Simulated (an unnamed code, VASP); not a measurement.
**Cross-check of LaMnO3 between VASP and the unnamed code**

Wanted: the spread between two codes on one cell, functional and k mesh. The cell is taken from a series of VASP runs on this material, whose earlier steps may have relaxed, scaled or displaced it; both programs get it as it stands.

Method: plane waves, with VASP 6.6.1 beside it; single point at PBE, DFT+U, in the unnamed code.

In doubt: warnings of the run leave room for a lower electronic state, so energies may not be the lowest and differences between runs may mislead.

### 1. The starting structure

It takes space group R-3c (No. 167, trigonal). The conventional cell has a = 5.501 Å, b = 5.501 Å, c = 13.276 Å, α = 90.00°, β = 90.00°, γ = 120.00°. La has 12 O at 2.44 to 3.06 Å nearest. Mn has 6 O at 1.96 Å nearest. Nearest to O lie 2 Mn at 1.96 Å and 4 La at 2.44 to 3.06 Å. Farther neighbours and most contacts between anions are not listed.

Structure file:

```
La Mn O
1.0
     2.75040    1.58794    4.42533
    -2.75040    1.58794    4.42533
     0.00000   -3.17589    4.42533
La Mn O
2 2 6
Cartesian
  0.0000 0.0000 9.9570
  0.0000 0.0000 3.3190
  0.0000 0.0000 0.0000
  0.0000 0.0000 6.6380
  0.3119 1.5879 7.7443
  -1.5311 -0.5239 7.7443
  1.2193 -1.0641 7.7443
  -0.3119 -1.5879 5.5317
  1.5311 0.5239 5.5317
  -1.2193 1.0641 5.5317
```

### 2. VASP: single point, PBE, DFT+U

A single point gives forces, pressure and levels at one fixed geometry, so differences don't come from the geometry; what else differs is listed under the comparison.

Lines of VASP's logs that name or quote its potential files are left out.

The input, INCAR:

```
SYSTEM = LaMnO3
PREC = Normal
ENCUT = 480
EDIFF = 1E-06
NELM = 150
ISMEAR = -1
SIGMA = 0.05
LREAL = .FALSE.
ALGO = Normal
GGA = PE
NBANDS = 52
ISPIN = 2
MAGMOM = 0 0 4.5 -4.5 0 0 0 0 0 0
LDAU = .TRUE.
LDAUTYPE = 2
LDAUL = -1 2 -1
LDAUU = 0 4 0
LDAUJ = 0 0 0
LDAUPRINT = 1
LASPH = .TRUE.
LMAXMIX = 6
AMIX = 0.2
BMIX = 1E-04
AMIX_MAG = 0.8
BMIX_MAG = 1E-04
LORBIT = 11
LWAVE = .FALSE.
LCHARG = .FALSE.
KPAR = 4
```

The input, POSCAR:

```
LaMnO3
1.0
    2.7504000000      1.5879441804      4.4253333333
   -2.7504000000      1.5879441804      4.4253333333
    0.0000000000     -3.1758883608      4.4253333333
La Mn O
2 2 6
Direct
    0.7500000000      0.7500000000      0.7500000000
    0.2500000000      0.2500000000      0.2500000000
    0.0000000000      0.0000000000      0.0000000000
    0.5000000000      0.5000000000      0.5000000000
    0.8067000000      0.6933000000      0.2500000000
    0.2500000000      0.8067000000      0.6933000000
    0.6933000000      0.2500000000      0.8067000000
    0.1933000000      0.3067000000      0.7500000000
    0.7500000000      0.1933000000      0.3067000000
    0.3067000000      0.7500000000      0.1933000000
```

The input, KPOINTS:

```
Automatic mesh
0
Gamma
8 8 8
0 0 0
```

Potentials, in the order of the species: La, Mn_pv and O (PBE family, release 64).

Command:

```console
$ mpirun -np 4 vasp_std
```

Numbers of over 12 decimals in the logs are rounded to 6 here.

The log of the run:

```text
[banner, memory and clock lines left out]
running    4 mpi-ranks, on    1 nodes
 distrk:  each k-point on    1 cores,    4 groups
 distr:  one band on    1 cores,    1 groups

 POSCAR found type information on POSCAR LaMnO
 POSCAR found :  3 types and      10 ions
 LDA part: xc-table for (Slater+PW92), standard interpolation
 POSCAR, INCAR and KPOINTS ok, starting setup
 FFT: planning ... GRIDC
 FFT: planning ... GRID_SOFT
 FFT: planning ... GRID
 WAVECAR not read
 entering main loop
       N       E                     dE             d eps       ncg     rms          rms(c)
DAV:   1     0.108318897084E+04    0.10832E+04   -0.36822E+04 16660   0.244E+03
DAV:   2     0.222438314285E+03   -0.86075E+03   -0.80428E+03 14536   0.532E+02
DAV:   3    -0.418280281831E+02   -0.26427E+03   -0.25368E+03 19292   0.244E+02
DAV:   4    -0.876842050102E+02   -0.45856E+02   -0.44528E+02 23684   0.103E+02
DAV:   5    -0.913585429365E+02   -0.36743E+01   -0.35903E+01 24496   0.281E+01    0.411E+01
DAV:   6    -0.780787105229E+02    0.13280E+02   -0.81728E+01 18672   0.496E+01    0.276E+01
DAV:   7    -0.784431739082E+02   -0.36446E+00   -0.23335E+01 24672   0.289E+01    0.255E+01
DAV:   8    -0.784732222991E+02   -0.30048E-01   -0.13981E+00 21904   0.856E+00    0.187E+01
DAV:   9    -0.784704179247E+02    0.28044E-02   -0.44362E-01 24840   0.411E+00    0.937E+00
DAV:  10    -0.784659091756E+02    0.45087E-02   -0.88030E-02 18760   0.216E+00    0.189E+00
DAV:  11    -0.784648767112E+02    0.10325E-02   -0.43302E-02 26264   0.134E+00    0.559E-01
DAV:  12    -0.784653225102E+02   -0.44580E-03   -0.56135E-03 23392   0.418E-01    0.164E-01
DAV:  13    -0.784651348836E+02    0.18763E-03   -0.67330E-04 23496   0.183E-01    0.914E-02
DAV:  14    -0.784651088713E+02    0.26012E-04   -0.42571E-04 21272   0.111E-01    0.524E-02
DAV:  15    -0.784650882203E+02    0.20651E-04   -0.28232E-04 25656   0.105E-01    0.183E-02
DAV:  16    -0.784650911063E+02   -0.28860E-05   -0.24739E-05 20824   0.295E-02    0.157E-02
DAV:  17    -0.784650884633E+02    0.26431E-05   -0.12819E-05 21360   0.268E-02    0.374E-03
DAV:  18    -0.784650883445E+02    0.11875E-06   -0.98594E-07 11448   0.818E-03
   1 F= -.78465088E+02 E0= -.78440950E+02  d E =-.482773E-01  mag=    -0.0000
```

Parts of OUTCAR (step 2):

```text
ion  position               nearest neighbor table
   1  0.750  0.750  0.750-   8 2.44   9 2.44  10 2.44   7 2.74   6 2.74   7 2.74   6 2.74   5 2.74
                             5 2.74   4 3.32   3 3.32   3 3.36   4 3.36   3 3.36   4 3.36   3 3.36
   2  0.250  0.250  0.250-   5 2.44   6 2.44   7 2.44   9 2.74  10 2.74  10 2.74   9 2.74   8 2.74
                             8 2.74   4 3.32   3 3.32   4 3.36   3 3.36   4 3.36   3 3.36   4 3.36
   3  0.000  0.000  0.000-   7 1.96  10 1.96   9 1.96   6 1.96   5 1.96   8 1.96   1 3.32   2 3.32
                             1 3.36   1 3.36   2 3.36   2 3.36   1 3.36   2 3.36
   4  0.500  0.500  0.500-   6 1.96   9 1.96   7 1.96  10 1.96   5 1.96   8 1.96   1 3.32   2 3.32
                             2 3.36   2 3.36   1 3.36   1 3.36   2 3.36   1 3.36
   5  0.807  0.693  0.250-   3 1.96   4 1.96   2 2.44   1 2.74   1 2.74
   6  0.250  0.807  0.693-   4 1.96   3 1.96   2 2.44   1 2.74   1 2.74
   7  0.693  0.250  0.807-   3 1.96   4 1.96   2 2.44   1 2.74   1 2.74
   8  0.193  0.307  0.750-   3 1.96   4 1.96   1 2.44   2 2.74   2 2.74
   9  0.750  0.193  0.307-   4 1.96   3 1.96   1 2.44   2 2.74   2 2.74
  10  0.307  0.750  0.193-   3 1.96   4 1.96   1 2.44   2 2.74   2 2.74

  LATTYP: Found a trigonal (rhomboedric) cell.
 ALAT       =     5.4470030284
 COS(alpha) =     0.4900747930

 Subroutine GETGRP returns: Found 12 space group operations
 (whereof  6 operations were pure point group operations)

The static configuration has the point symmetry S_6 .
 The point group associated with its full space group is D_3d.

 Found     65 irreducible k-points:

   k-points           NKPTS =     65   k-points in BZ     NKDIM =     65   number of bands    NBANDS=     52

   dimension x,y,z NGX =    30 NGY =   30 NGZ =   30
   dimension x,y,z NGXF=    60 NGYF=   60 NGZF=   60

   ENCUT  =  480.0 eV  35.28 Ry    5.94 a.u.   9.73  9.73  9.73*2*pi/ulx,y,z

   NELECT =      84.0000    total number of electrons

 k-points in reciprocal lattice and weights: Automatic mesh
   0.00000000  0.00000000  0.00000000       0.002
   0.12500000  0.00000000  0.00000000       0.012
   0.25000000  0.00000000  0.00000000       0.012
   0.37500000  0.00000000  0.00000000       0.012
   0.50000000  0.00000000  0.00000000       0.006
   0.12500000  0.12500000  0.00000000       0.012
   0.25000000  0.12500000  0.00000000       0.023
   0.37500000  0.12500000 -0.00000000       0.023
   0.50000000  0.12500000 -0.00000000       0.023
[...]
o =  0.9534  v =  0.0000  0.0000  0.0000  0.0000  0.0000  0.6849  0.0000  0.0000  0.5926  0.4239      0.0000  0.0000  0.0000  0.0000  0.0000  0.0000  0.0000  0.0000  0.0000  0.0000
  o =  0.9534  v =  0.0000  0.0000  0.0000  0.0000  0.0000  0.4239 -0.5926 -0.0000  0.0000 -0.6849      0.0000  0.0000  0.0000  0.0000  0.0000  0.0000  0.0000  0.0000  0.0000  0.0000

 average (electrostatic) potential at core
       1 -94.4470       2 -94.4470       3 -66.1941       4 -66.1941       5 -66.4173
       6 -66.4173       7 -66.4173       8 -66.4173       9 -66.4173      10 -66.4173

 E-fermi :   9.2344

 spin component 1
 k-point     1 :       0.0000    0.0000    0.0000
  band No.  band energies     occupation
    ...
     39       6.7964      1.00000
     40       6.7964      1.00000
     41       6.9754      1.00000
     42       8.8623      0.99941
     43       8.8623      0.99941
     44      11.3732      0.00000
     45      11.3732      0.00000
     46      11.6373      0.00000
     47      11.7536      0.00000
     48      11.7536      0.00000
    ...

 k-point     2 :       0.1250    0.0000    0.0000
  band No.  band energies     occupation
    ...
     39       6.7030      1.00000
     40       6.7838      1.00000
     41       6.8906      1.00000
     42       8.9644      0.99550
     43       8.9964      0.99150
     44      11.4272      0.00000
     45      11.4463      0.00000
     46      11.6329      0.00000
     47      11.7364      0.00000
     48      11.7591      0.00000
    ...

 k-point     3 :       0.2500    0.0000    0.0000
  band No.  band energies     occupation
    ...
     38       6.4572      1.00000
     39       6.6804      1.00000
     40       6.7226      1.00000
     41       6.7819      1.00000
     42       9.2070      0.63384
     43       9.2872      0.25811
     44      11.4977      0.00000
     45      11.5473      0.00000
     46      11.6631      0.00000
     47      11.7123      0.00000
    ...

 k-point     4 :       0.3750    0.0000    0.0000
  band No.  band energies     occupation
    ...
     37       6.3179      1.00000
     38       6.4028      1.00000
     39       6.6302      1.00000
     40       6.6901      1.00000
     41       6.7794      1.00000
     42       9.4549      0.01202
     43       9.5614      0.00144
     44      11.4702      0.00000
     45      11.5714      0.00000
     46      11.7078      0.00000
    ...

 k-point     5 :       0.5000    0.0000    0.0000
  band No.  band energies     occupation
    ...
     37       6.2620      1.00000
     38       6.3527      1.00000
     39       6.5967      1.00000
     40       6.6658      1.00000
     41       6.7971      1.00000
     42       9.5612      0.00145
     43       9.6756      0.00015
     44      11.4536      0.00000
     45      11.5595      0.00000
     46      11.7200      0.00000
    ...

 k-point     6 :       0.1250    0.1250    0.0000
  band No.  band energies     occupation
    ...
     39       6.5766      1.00000
     40       6.8375      1.00000
     41       6.9517      1.00000
     42       8.8555      0.99949
     43       9.1103      0.92294
     44      11.4601      0.00000
     45      11.4722      0.00000
     46      11.6355      0.00000
     47      11.7451      0.00000
     48      11.7516      0.00000
    ...

  Total        8.0671500      8.0671500      7.5893155     -0.0000000      0.0000000      0.0000000
  in kB      111.4557260    111.4557260    104.8539651     -0.0000000      0.0000000      0.0000000
  external PRESSURE =     109.2551390 kB  Pullay stress =       0.0000000 kB

  energy-cutoff  :      480.00
  volume of cell :      115.97
      direct lattice vectors                 reciprocal lattice vectors
     2.750400000  1.587944180  4.425333333     0.181791739  0.104957510  0.075323893
    -2.750400000  1.587944180  4.425333333    -0.181791739  0.104957510  0.075323893
     0.000000000 -3.175888361  4.425333333     0.000000000 -0.209915019  0.075323893

 POSITION                                       TOTAL-FORCE (eV/Angst)
 -----------------------------------------------------------------------------------
      0.00000      0.00000      9.95700         0.000000      0.000000     -0.000000
      0.00000      0.00000      3.31900         0.000000      0.000000     -0.000000
      0.00000      0.00000      0.00000         0.000000      0.000000     -0.000000
      0.00000      0.00000      6.63800         0.000000      0.000000     -0.000000
      0.31190      1.58794      7.74433         0.284069      0.000000      0.000000
     -1.53115     -0.52386      7.74433        -0.142034      0.246011     -0.000000
      1.21925     -1.06408      7.74433        -0.142034     -0.246011     -0.000000
     -0.31190     -1.58794      5.53167        -0.284069      0.000000      0.000000
      1.53115      0.52386      5.53167         0.142034     -0.246011     -0.000000
     -1.21925      1.06408      5.53167         0.142034      0.246011     -0.000000
 -----------------------------------------------------------------------------------
    total drift:                               -0.000000      0.000000      0.000000

  FREE ENERGIE OF THE ION-ELECTRON SYSTEM (eV)
  ---------------------------------------------------
  free  energy   TOTEN  =       -78.4650883445 eV

  energy  without entropy=      -78.4168110600  energy(sigma->0) =      -78.44094970

 total charge
# of ion       s       p       d       f       tot
--------------------------------------------------
    1        2.009   5.703   0.580   0.219   8.511
    2        2.009   5.703   0.580   0.219   8.511
    3        0.309   6.373   4.951   0.000  11.633
    4        0.309   6.373   4.951   0.000  11.633
    5        1.569   3.484   0.000   0.000   5.052
    6        1.569   3.484   0.000   0.000   5.052
    7        1.569   3.484   0.000   0.000   5.052
    8        1.569   3.484   0.000   0.000   5.052
    9        1.569   3.484   0.000   0.000   5.052
   10        1.569   3.484   0.000   0.000   5.052
--------------------------------------------------
tot         14.047  45.054  11.062   0.438  70.602

 magnetization (x)
# of ion       s       p       d       f       tot
--------------------------------------------------
    1        0.000   0.000   0.000   0.000   0.000
    2        0.000   0.000   0.000   0.000   0.000
    3        0.013   0.036   3.657   0.000   3.706
    4       -0.013  -0.036  -3.657   0.000  -3.706
    5        0.000   0.000   0.000   0.000   0.000
    6        0.000   0.000   0.000   0.000   0.000
    7        0.000   0.000   0.000   0.000   0.000
    8        0.000   0.000   0.000   0.000   0.000
    9        0.000   0.000   0.000   0.000   0.000
   10        0.000   0.000   0.000   0.000   0.000
--------------------------------------------------
tot          0.000   0.000   0.000   0.000   0.000

[... 1 further part left out ...]
```

The run ends at a pressure of 10.93 GPa, with forces up to 0.28 eV/Å.

(Continued in part 2 of 2.)

[Lines on the potential files, build, host, timing and source positions are cut from VASP's logs without a mark.]

[Logs are printed without paths, hosts, clocks, repeated set-up lines and the standing remarks that a program may print on its own settings, such as how far it seeks lower states.]

[Hosts, paths, dates, database ids (printed as entryN), source tags and the programs' standing remarks are cut or masked in the printed files.]
